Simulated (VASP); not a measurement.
# TiNb (Cmmm) in VASP: further runs

Runs on TiNb. Level: r2SCAN. Tasks: single point.

All numbers are computed with VASP 6.6.1; they aren't measurements. Logs are shortened: lines on timing, memory, paths and dates and some standing lists are left out, and cuts for length are marked.

## 1. The cell of the first run

The structure is orthorhombic, space group Cmmm (No. 65). The conventional cell has a = 3.304 Å, b = 4.667 Å, c = 4.677 Å, α = 90.00°, β = 90.00°, γ = 90.00°. Nb (site symmetry mmm) has 6 Nb at 2.86 to 3.30 Å and 8 Ti at 2.86 to 3.30 Å within 3.8 Å. Within 3.8 Å of Ti (site symmetry mmm) lie 6 Ti at 2.86 to 3.30 Å and 8 Nb at 2.86 to 3.30 Å.

## 2. Single point, r2SCAN (18.03 Å³/atom)

Input file POSCAR:

```
TiNb
1.0
    1.6518723257     -2.3333971918      0.0000000000
    1.6518723257      2.3333971918      0.0000000000
    0.0000000000      0.0000000000      4.6767147208
Nb Ti
1 1
Direct
    0.0000000000      0.0000000000      0.0000000000
    0.5000000000      0.5000000000      0.5000000000
```

Input file INCAR.step1:

```
PREC = Accurate
ENCUT = 550
ISMEAR = -1
SIGMA = 0.05
LREAL = F
LASPH = T
NELM = 120
NBANDS = 20
GGA = PE
ALGO = Normal
EDIFF = 1E-5
LWAVE = T
LCHARG = F
GGA_COMPAT = F
```

Input file INCAR.step2:

```
PREC = Accurate
ENCUT = 550
EDIFF = 1E-6
ISMEAR = -1
SIGMA = 0.05
LREAL = F
LASPH = T
NELM = 120
ALGO = Normal
ISIF = 2
LWAVE = F
LCHARG = F
METAGGA = R2SCAN
LMIXTAU = T
NBANDS = 20
ISTART = 1
GGA_COMPAT = F
```

Input file KPOINTS:

```
regular mesh
0
Gamma
  10 10 6
```

Potentials or basis: VASP PAW PBE potentials, release 64 (Nb_sv, Ti_sv).

Launch:

```bash
> cat potpaw_PBE.64/Nb_sv/POTCAR potpaw_PBE.64/Ti_sv/POTCAR > POTCAR
> cp INCAR.step1 INCAR
> mpirun -np 1 vasp_std > vasp.out
> cp INCAR.step2 INCAR
> mpirun -np 1 vasp_std > vasp.out
```

OUTCAR:

```text
PREC = Accurate
   ENCUT = 550
   EDIFF = 1E-6
   ISMEAR = -1
   LREAL = F
   LASPH = T
   NELM = 120
   ISIF = 2
   METAGGA = R2SCAN
   ISTART = 1

 ion  position               nearest neighbor table
   1  0.000  0.000  0.000-   2 2.86   2 2.86   2 2.86   2 2.86
   2  0.500  0.500  0.500-   1 2.86   1 2.86   1 2.86   1 2.86

  LATTYP: Found a base centered orthorhombic cell.
 ALAT       =     3.3037446514
 B/A-ratio  =     1.4125772044
 C/A-ratio  =     1.4155799598

  Lattice vectors:

 A1 = (   1.6518723257,  -2.3333971918,   0.0000000000)
 A2 = (   1.6518723257,   2.3333971918,   0.0000000000)
 A3 = (   0.0000000000,   0.0000000000,   4.6767147208)

Analysis of symmetry for initial positions (statically):
=====================================================================
 Subroutine PRICEL returns:
 Original cell was already a primitive cell.

 Routine SETGRP: Setting up the symmetry group for a
 base centered orthorhombic supercell.

 Subroutine GETGRP returns: Found  8 space group operations
 (whereof  8 operations were pure point group operations)
 out of a pool of  8 trial point group operations.

The static configuration has the point symmetry D_2h.

Analysis of symmetry for dynamics (positions and initial velocities):
=====================================================================
 Subroutine PRICEL returns:
 Original cell was already a primitive cell.

 Routine SETGRP: Setting up the symmetry group for a
 base centered orthorhombic supercell.

 Subroutine GETGRP returns: Found  8 space group operations
 (whereof  8 operations were pure point group operations)
 out of a pool of  8 trial point group operations.

The dynamic configuration has the point symmetry D_2h.

 Subroutine INISYM returns: Found  8 space group operations
 (whereof  8 operations are pure point group operations),
 and found     1 'primitive' translations

----------------------------------------------------------------------------------------

                                     Primitive cell

  volume of cell :      36.0526

  direct lattice vectors                    reciprocal lattice vectors
     1.651872326 -2.333397192  0.000000000     0.302686831 -0.214279850  0.000000000
     1.651872326  2.333397192  0.000000000     0.302686831  0.214279850  0.000000000
     0.000000000  0.000000000  4.676714721     0.000000000  0.000000000  0.213825315

  length of vectors
     2.858920187  2.858920187  4.676714721     0.370857347  0.370857347  0.213825315

  position of ions in fractional coordinates (direct lattice)
     0.000000000  0.000000000  0.000000000
     0.500000000  0.500000000  0.500000000

  ion indices of the primitive-cell ions
   primitive index   ion index
                 1           1
                 2           2

----------------------------------------------------------------------------------------

 KPOINTS: regular mesh

Automatic generation of k-mesh.
 Grid dimensions read from file:
 generate k-points for:   10   10    6

 Generating k-lattice:

  Cartesian coordinates                     Fractional coordinates (reciprocal lattice)
     0.030268683 -0.021427985  0.000000000     0.100000000  0.000000000  0.000000000
     0.030268683  0.021427985  0.000000000     0.000000000  0.100000000  0.000000000
     0.000000000  0.000000000  0.035637553     0.000000000  0.000000000  0.166666667

  Length of vectors
     0.037085735  0.037085735  0.035637553

  Shift w.r.t. Gamma in fractional coordinates (k-lattice)
     0.000000000  0.000000000  0.000000000

 Subroutine IBZKPT returns following result:
 ===========================================

 Found    124 irreducible k-points:

 Following reciprocal coordinates:
            Coordinates               Weight
  0.000000  0.000000  0.000000      1.000000
  0.100000  0.000000  0.000000      4.000000
  0.200000  0.000000  0.000000      4.000000
  0.300000  0.000000  0.000000      4.000000
  0.400000  0.000000  0.000000      4.000000
  0.500000  0.000000  0.000000      2.000000
[... 16 lines left out ...]
  0.300000  0.300000  0.000000      2.000000
  0.400000  0.300000  0.000000      4.000000
 [... further k-points ...]
   k-points           NKPTS =    124   k-points in BZ     NKDIM =    124   number of bands    NBANDS=     20
   number of dos      NEDOS =    301   number of ions     NIONS =      2
   total plane-waves  NPLWV =  20736
   dimension x,y,z NGX =    24 NGY =   24 NGZ =   36
   dimension x,y,z NGXF=    48 NGYF=   48 NGZF=   72
   ions per type =               1   1
   NGX,Y,Z   is equivalent  to a cutoff of  13.96, 13.96, 12.80 a.u.
   NGXF,Y,Z  is equivalent  to a cutoff of  27.91, 27.91, 25.59 a.u.
 SYSTEM =  unknown system
   PREC   = accura    normal or accurate (medium, high low for compatibility)
   ISTART =      1    job   : 0-new  1-cont  2-samecut
   ICHARG =      0    charge: 1-file 2-atom 10-const
   ISPIN  =      1    spin polarized calculation?
   LNONCOLLINEAR =      F non collinear calculations
   LSORBIT =      F    spin-orbit coupling
   LASPH  =      T    aspherical Exc in radial PAW
   ENCUT  =  550.0 eV  40.42 Ry    6.36 a.u.   5.47  5.47  8.94*2*pi/ulx,y,z
   NELM   =    120;   NELMIN=  2; NELMDL=  0     # of ELM steps
   EDIFF  = 0.1E-05   stopping-criterion for ELM
   LREAL  =      F    real-space projection
   EDIFFG = 0.1E-04   stopping-criterion for IOM
   NSW    =      0    number of steps for IOM
   IBRION =     -1    ionic relax: 0-MD 1-quasi-New 2-CG
   NFREE  =      0    steps in history (QN), initial steepest desc. (CG)
   ISIF   =      2    stress and relaxation
   ISYM   =      2    0-nonsym 1-usesym 2-fastsym
   POTIM  = 0.5000    time-step for ionic-motion
   TEBEG  =    0.0;   TEEND  =   0.0 temperature during run
   PSTRESS=    0.0 pullay stress
   NELECT =      25.0000    total number of electrons
   NUPDOWN=      -1.0000    fix difference up-down
   EMIN   =  10.00;   EMAX   =-10.00  energy-range for DOS
   EFERMI =   0.00;   METHOD = LEGACY
   ISMEAR =    -1;   SIGMA  =   0.05  broadening in eV -4-tet -1-fermi 0-gaus
   EFERMI_NEDOS =   21; number of points for ismear=-14 and -15
   IALGO  =     38    algorithm
   IMIX   =      4    mixing-type and parameters
     AMIX     =   0.40;   BMIX     =  1.00
     AMIX_MAG =   1.60;   BMIX_MAG =  1.00
  volume/ion in A,a.u.               =      18.03       121.65
  Fermi-wavevector in a.u.,A,eV,Ry     =   1.449026  2.738262 28.567829  2.099676
  Thomas-Fermi vector in A             =   2.566800
   LORBIT       =      0    0 simple, 1 ext, 2 COOP (PROOUT), +10 PAW based schemes
   METAGGA = R2SCAN    functional components
   LHFCALC =     F    Hartree Fock is set to
   AEXX    =    0.0000 exact exchange contribution
   IVDW    =     0    specifies the selected vdW correction
   LEPSILON=     F    determine dielectric tensor
   LRPA    =     F    only Hartree local field effects (RPA)
 non-spin polarized calculation
  energy-cutoff  :      550.00
  volume of cell :       36.05
 maximum number of plane-waves:      1074
 NGX is ok and might be reduce to    24
   NGX = 11   NGY = 11   NGZ = 17

 number of electron      25.0000002 magnetization

 Free energy of the ion-electron system (eV)
  ---------------------------------------------------
  ext. energy  EPLUGINS =         0.00000000
  ---------------------------------------------------
  free energy    TOTEN  =       -37.69476751 eV

  energy without entropy =      -37.66675467  energy(sigma->0) =      -37.68076109

 E-fermi :   9.4295     XC(G=0): -12.9284

 val. band max:        9.4167816337   @ k =   0.4000   0.0000   0.1667
 cond. band min:       9.4307447076   @ k =   0.2000   0.2000   0.1667
 fundamental gap:      0.0139630740
 Fermi energy:         9.4295458749

 k-point     1 :       0.0000    0.0000    0.0000
  band No.  band energies     occupation
      1     -49.5019      2.00000
      2     -46.6148      2.00000
      3     -24.7636      2.00000
      4     -24.5067      2.00000
      5     -24.4279      2.00000
      6     -21.9453      2.00000
[... 12 lines left out ...]
     19      13.4825      0.00000
     20      14.7194      0.00000

 k-point     2 :       0.1000    0.0000    0.0000
  band No.  band energies     occupation
      1     -49.4961      2.00000
      2     -46.6023      2.00000
      3     -24.7514      2.00000
      4     -24.5331      2.00000
      5     -24.4468      2.00000
      6     -21.9404      2.00000
[... 12 lines left out ...]
     19      13.5687      0.00000
     20      15.2087      0.00000

 k-point     3 :       0.2000    0.0000    0.0000
  band No.  band energies     occupation
      1     -49.4807      2.00000
      2     -46.5696      2.00000
      3     -24.7192      2.00000
      4     -24.6322      2.00000
      5     -24.4652      2.00000
      6     -21.9277      2.00000
[... 12 lines left out ...]
     19      13.4538      0.00000
     20      16.5535      0.00000

 k-point     4 :       0.3000    0.0000    0.0000
  band No.  band energies     occupation
      1     -49.4615      2.00000
      2     -46.5289      2.00000
      3     -24.7671      2.00000
      4     -24.6792      2.00000
      5     -24.4732      2.00000
      6     -22.1115      2.00000
[... 12 lines left out ...]
     19      13.2756      0.00000
     20      18.2274      0.00000

 k-point     5 :       0.4000    0.0000    0.0000
  band No.  band energies     occupation
      1     -49.4460      2.00000
      2     -46.4956      2.00000
      3     -24.8768      2.00000
      4     -24.6465      2.00000
      5     -24.4775      2.00000
      6     -22.3646      2.00000
[... 12 lines left out ...]
     19      13.9710      0.00000
     20      17.7476      0.00000
[... 353 lines left out ...]
      6     -22.0085      2.00000
[... 12 lines left out ...]
     19      13.9947      0.00000
     20      17.3192      0.00000

 k-point    22 :      -0.2000    0.2000    0.0000
  band No.  band energies     occupation
      1     -49.4668      2.00000
      2     -46.5375      2.00000
      3     -24.7136      2.00000
      4     -24.6125      2.00000
      5     -24.5821      2.00000
      6     -21.8845      2.00000
[... 12 lines left out ...]
     19      14.4748      0.00000
     20      16.0283      0.00000

 k-point    23 :       0.3000    0.3000    0.0000
  band No.  band energies     occupation
      1     -49.4254      2.00000
      2     -46.4496      2.00000
      3     -24.7653      2.00000
      4     -24.7440      2.00000
      5     -24.6198      2.00000
      6     -22.0815      2.00000
[... 12 lines left out ...]
     19      14.4423      0.00000
     20      18.2748      0.00000

 k-point    24 :       0.4000    0.3000    0.0000
  band No.  band energies     occupation
      1     -49.4153      2.00000
      2     -46.4258      2.00000
      3     -24.8588      2.00000
      4     -24.7189      2.00000
      5     -24.6165      2.00000
      6     -22.2868      2.00000
[... 12 lines left out ...]
     19      15.3945      0.00000
     20      16.8908      0.00000

 [... further k-points ...]

------------------------ aborting loop because EDIFF is reached ----------------------------------------

  FORCE on cell =-STRESS in cart. coord.  units (eV):
  Direction    XX          YY          ZZ          XY          YZ          ZX
  --------------------------------------------------------------------------------------
  -------------------------------------------------------------------------------------
  Total       -0.9080205     -0.9058735     -0.7489715      0.0000000      0.0000000      0.0000000
  in kB      -40.3524792    -40.2570638    -33.2843304      0.0000000      0.0000000      0.0000000
  external PRESSURE =     -37.9646245 kB  Pullay stress =       0.0000000 kB

 VOLUME and BASIS-vectors are now :
 -----------------------------------------------------------------------------
  energy-cutoff  :      550.00
  volume of cell :       36.05
      direct lattice vectors                 reciprocal lattice vectors
     1.651872326 -2.333397192  0.000000000     0.302686831 -0.214279850  0.000000000
     1.651872326  2.333397192  0.000000000     0.302686831  0.214279850  0.000000000
     0.000000000  0.000000000  4.676714721     0.000000000  0.000000000  0.213825315

 POSITION                                       TOTAL-FORCE (eV/Angst)
 -----------------------------------------------------------------------------------
      0.00000      0.00000      0.00000         0.000000      0.000000      0.000000
      1.65187      0.00000      2.33836        -0.000000      0.000000      0.000000
 -----------------------------------------------------------------------------------
    total drift:                                0.000000      0.000000     -0.000000

  FREE ENERGIE OF THE ION-ELECTRON SYSTEM (eV)
  ---------------------------------------------------
  free  energy   TOTEN  =       -37.6947675145 eV

  energy  without entropy=      -37.6667546739  energy(sigma->0) =      -37.68076109
```

It took 1.9 min on 1 thread of Intel Xeon 6975P-C (Granite Rapids), shared host; peak memory 0.23 GiB.

Results:

* Free energy: -37.6948 eV
* Pressure: -3.8 GPa
* Band gap on the k mesh: zero (an odd number of electrons rules out a gap without spin polarisation)

Levels at points of the mesh, in eV from the Fermi level:
```
           k point  band 10  band 11  band 12  band 13  band 14  band 15
(0.00, 0.00, 0.00)    -3.26    -1.14     0.84     0.85     0.88     1.49
(0.50, 0.00, 0.00)    -1.68    -1.59    -0.88    -0.43     0.25     2.57
(0.50, 0.50, 0.00)    -3.01    -2.64    -0.95     1.46     3.07     3.56
(0.00, 0.00, 0.50)    -4.10    -0.73    -0.25     0.30     0.55     2.41
(0.50, 0.00, 0.50)    -3.14    -1.21    -0.58     1.10     1.93     2.88
(0.50, 0.50, 0.50)    -2.13    -1.54    -0.85     0.89     1.26     1.83
```

Caveat: the cell stands under tension; the PAW data sets were made with another functional, which shifts forces and pressure a little.

## 3. Single point, r2SCAN (18.38 Å³/atom)

This run uses another cell than the first one, of 18.38 Å³/atom.

Input file POSCAR:

```
TiNb
1.0
    1.6625990700     -2.3485495462      0.0000000000
    1.6625990700      2.3485495462      0.0000000000
    0.0000000000      0.0000000000      4.7070838491
Nb Ti
1 1
Direct
    0.0000000000      0.0000000000      0.0000000000
    0.5000000000      0.5000000000      0.5000000000
```

Input file INCAR.step1:

```
SYSTEM = TiNb
PREC     = Accurate       ! precision mode
ENCUT    = 550            ! plane-wave cutoff, eV
ISMEAR   = -1             ! smearing method
SIGMA    = 0.05           ! smearing width, eV
LREAL    = .False.        ! projectors in reciprocal space
LASPH    = .True.         ! aspherical terms in the spheres
NELM     = 120            ! most SCF steps
NBANDS   = 20             ! bands
GGA      = PE             ! functional
ALGO     = Normal         ! electronic algorithm
EDIFF    = 1E-5           ! SCF threshold, eV
LWAVE    = .True.         ! write WAVECAR
LCHARG   = .False.        ! write CHGCAR
GGA_COMPAT= .False.
```

Input file INCAR.step2:

```
SYSTEM = TiNb
PREC     = Accurate       ! precision mode
ENCUT    = 550            ! plane-wave cutoff, eV
EDIFF    = 1E-6           ! SCF threshold, eV
ISMEAR   = -1             ! smearing method
SIGMA    = 0.05           ! smearing width, eV
LREAL    = .False.        ! projectors in reciprocal space
LASPH    = .True.         ! aspherical terms in the spheres
NELM     = 120            ! most SCF steps
ALGO     = Normal         ! electronic algorithm
ISIF     = 2              ! what is computed and relaxed
LWAVE    = .False.        ! write WAVECAR
LCHARG   = .True.         ! write CHGCAR
METAGGA  = R2SCAN         ! meta-GGA
LMIXTAU  = .True.       
LELF     = .True.         ! ELF
LVHAR    = .True.       
NBANDS   = 20             ! bands
ISTART   = 1            
GGA_COMPAT= .False.
```

Input file KPOINTS:

```
Automatic mesh
0
Gamma
  10 10 6
  0 0 0
```

Potentials or basis: VASP PAW PBE potentials, release 64 (Nb_sv, Ti_sv).

Launch:

```bash
> cat potpaw_PBE.64/Nb_sv/POTCAR potpaw_PBE.64/Ti_sv/POTCAR > POTCAR
> cp INCAR.step1 INCAR
> mpirun -np 1 vasp_std > vasp.out
> cp INCAR.step2 INCAR
> mpirun -np 1 vasp_std > vasp.out
```

Run time: 1.9 min. Hardware: 1 thread of Intel Xeon 6975P-C (Granite Rapids), shared host; peak memory 0.23 GiB.

It converged, with:

- Free energy: -37.6729 eV
- Pressure: -6.2 GPa
- Band gap on the k mesh: zero (an odd number of electrons rules out a gap without spin polarisation)

Stress tensor (GPa, compression positive):
```
-6.37  0.00  0.00
 0.00 -6.52  0.00
 0.00  0.00 -5.69
```

Levels at points of the mesh, in eV from the Fermi level:
| k point | band 9 | band 10 | band 11 | band 12 | band 13 | band 14 | band 15 | band 16 |
| --- | --- | --- | --- | --- | --- | --- | --- | --- |
| (0.00, 0.00, 0.00) | -6.25 | -3.19 | -1.10 | 0.83 | 0.84 | 0.87 | 1.42 | 2.76 |
| (0.50, 0.00, 0.00) | -2.64 | -1.63 | -1.58 | -0.87 | -0.42 | 0.24 | 2.51 | 3.11 |
| (0.50, 0.50, 0.00) | -3.48 | -2.92 | -2.57 | -0.91 | 1.39 | 3.00 | 3.48 | 3.98 |
| (0.00, 0.00, 0.50) | -4.45 | -4.09 | -0.69 | -0.24 | 0.30 | 0.55 | 2.36 | 2.43 |
| (0.50, 0.00, 0.50) | -3.34 | -3.07 | -1.17 | -0.56 | 1.04 | 1.84 | 2.82 | 2.93 |
| (0.50, 0.50, 0.50) | -2.84 | -2.07 | -1.50 | -0.83 | 0.88 | 1.24 | 1.79 | 1.99 |

Caveat: the cell stands under tension; the PAW data sets were made with another functional, which shifts forces and pressure a little.

[end of part 1 of 2]
